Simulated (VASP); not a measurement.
Write the native input for VASP 6.6.1 that does the following.

```yaml
Task: single point
Functional: PBEsol
Potentials_or_basis: VASP PAW PBE potentials, release 64 (P, Si)
Cutoff: 520 eV
k_mesh: 3 × 3 × 3
Occupations: fermi-dirac, width 0.1 eV
Spin: no spin polarisation
Dipole_correction: no
Further_INCAR_settings: ALGO = Normal; EDIFF = 1e-07; NBANDS = 37
```

The structure of Si3P8 (a cell with a defect) lies in POSCAR:

```
Si3P8
1.0
    5.7140924500      0.0000000000      0.0000000000
    0.0000000000      5.7140924500      0.0000000000
    0.0000000000      0.0000000000      5.7140924500
P Si
8 3
Direct
    0.3846339588      0.2795677553      0.5001490657
    0.0989814227      0.6367698864      0.8753628059
    0.8781215992      0.0949230354      0.6008252457
    0.6092468805      0.9255333277      0.0945378474
    0.6043965914      0.6097484475      0.5131579556
    0.8964895204      0.4138839231      0.1012768003
    0.1235310780      0.8982899813      0.3940106009
    0.3921789890      0.1841975798      0.9132402119
    0.0050916222      0.0237327277     -0.0038056787
    0.5058119072      0.5967068314     -0.1066076556
    0.0039210076      0.4823642642      0.4993072872
```

One way to write it, as run:

INCAR

```
PREC = Accurate
ENCUT = 520
EDIFF = 1E-7
ISMEAR = -1
SIGMA = 0.1
LREAL = False
LASPH = True
NELM = 100
ALGO = Normal
ISIF = 2
LWAVE = False
LCHARG = False
GGA = PS
NBANDS = 37
```

KPOINTS

```
Automatic mesh
0
Gamma
  3 3 3
```

Potentials or basis: VASP PAW PBE potentials, release 64 (P, Si).

Run with:

```console
$ cat potpaw_PBE.64/P/POTCAR potpaw_PBE.64/Si/POTCAR > POTCAR
$ mpirun -np 1 vasp_std > vasp.out
```

It gave:

```yaml
Pressure: -2.8 GPa
Largest_force: 0.732 eV/Å
Band_gap_on_the_k_mesh: none (metal or under the smearing width)
```

Caveat: the k mesh is coarse (spacing up to 0.37 Å⁻¹), so the values aren't converged; the PAW data sets were made with another functional, which shifts forces and pressure a little.

Run time: 71 s on 1 thread of Intel(R) Xeon(R) Platinum 8559C (Emerald Rapids), with other jobs on the host, peak memory 0.28 GiB.
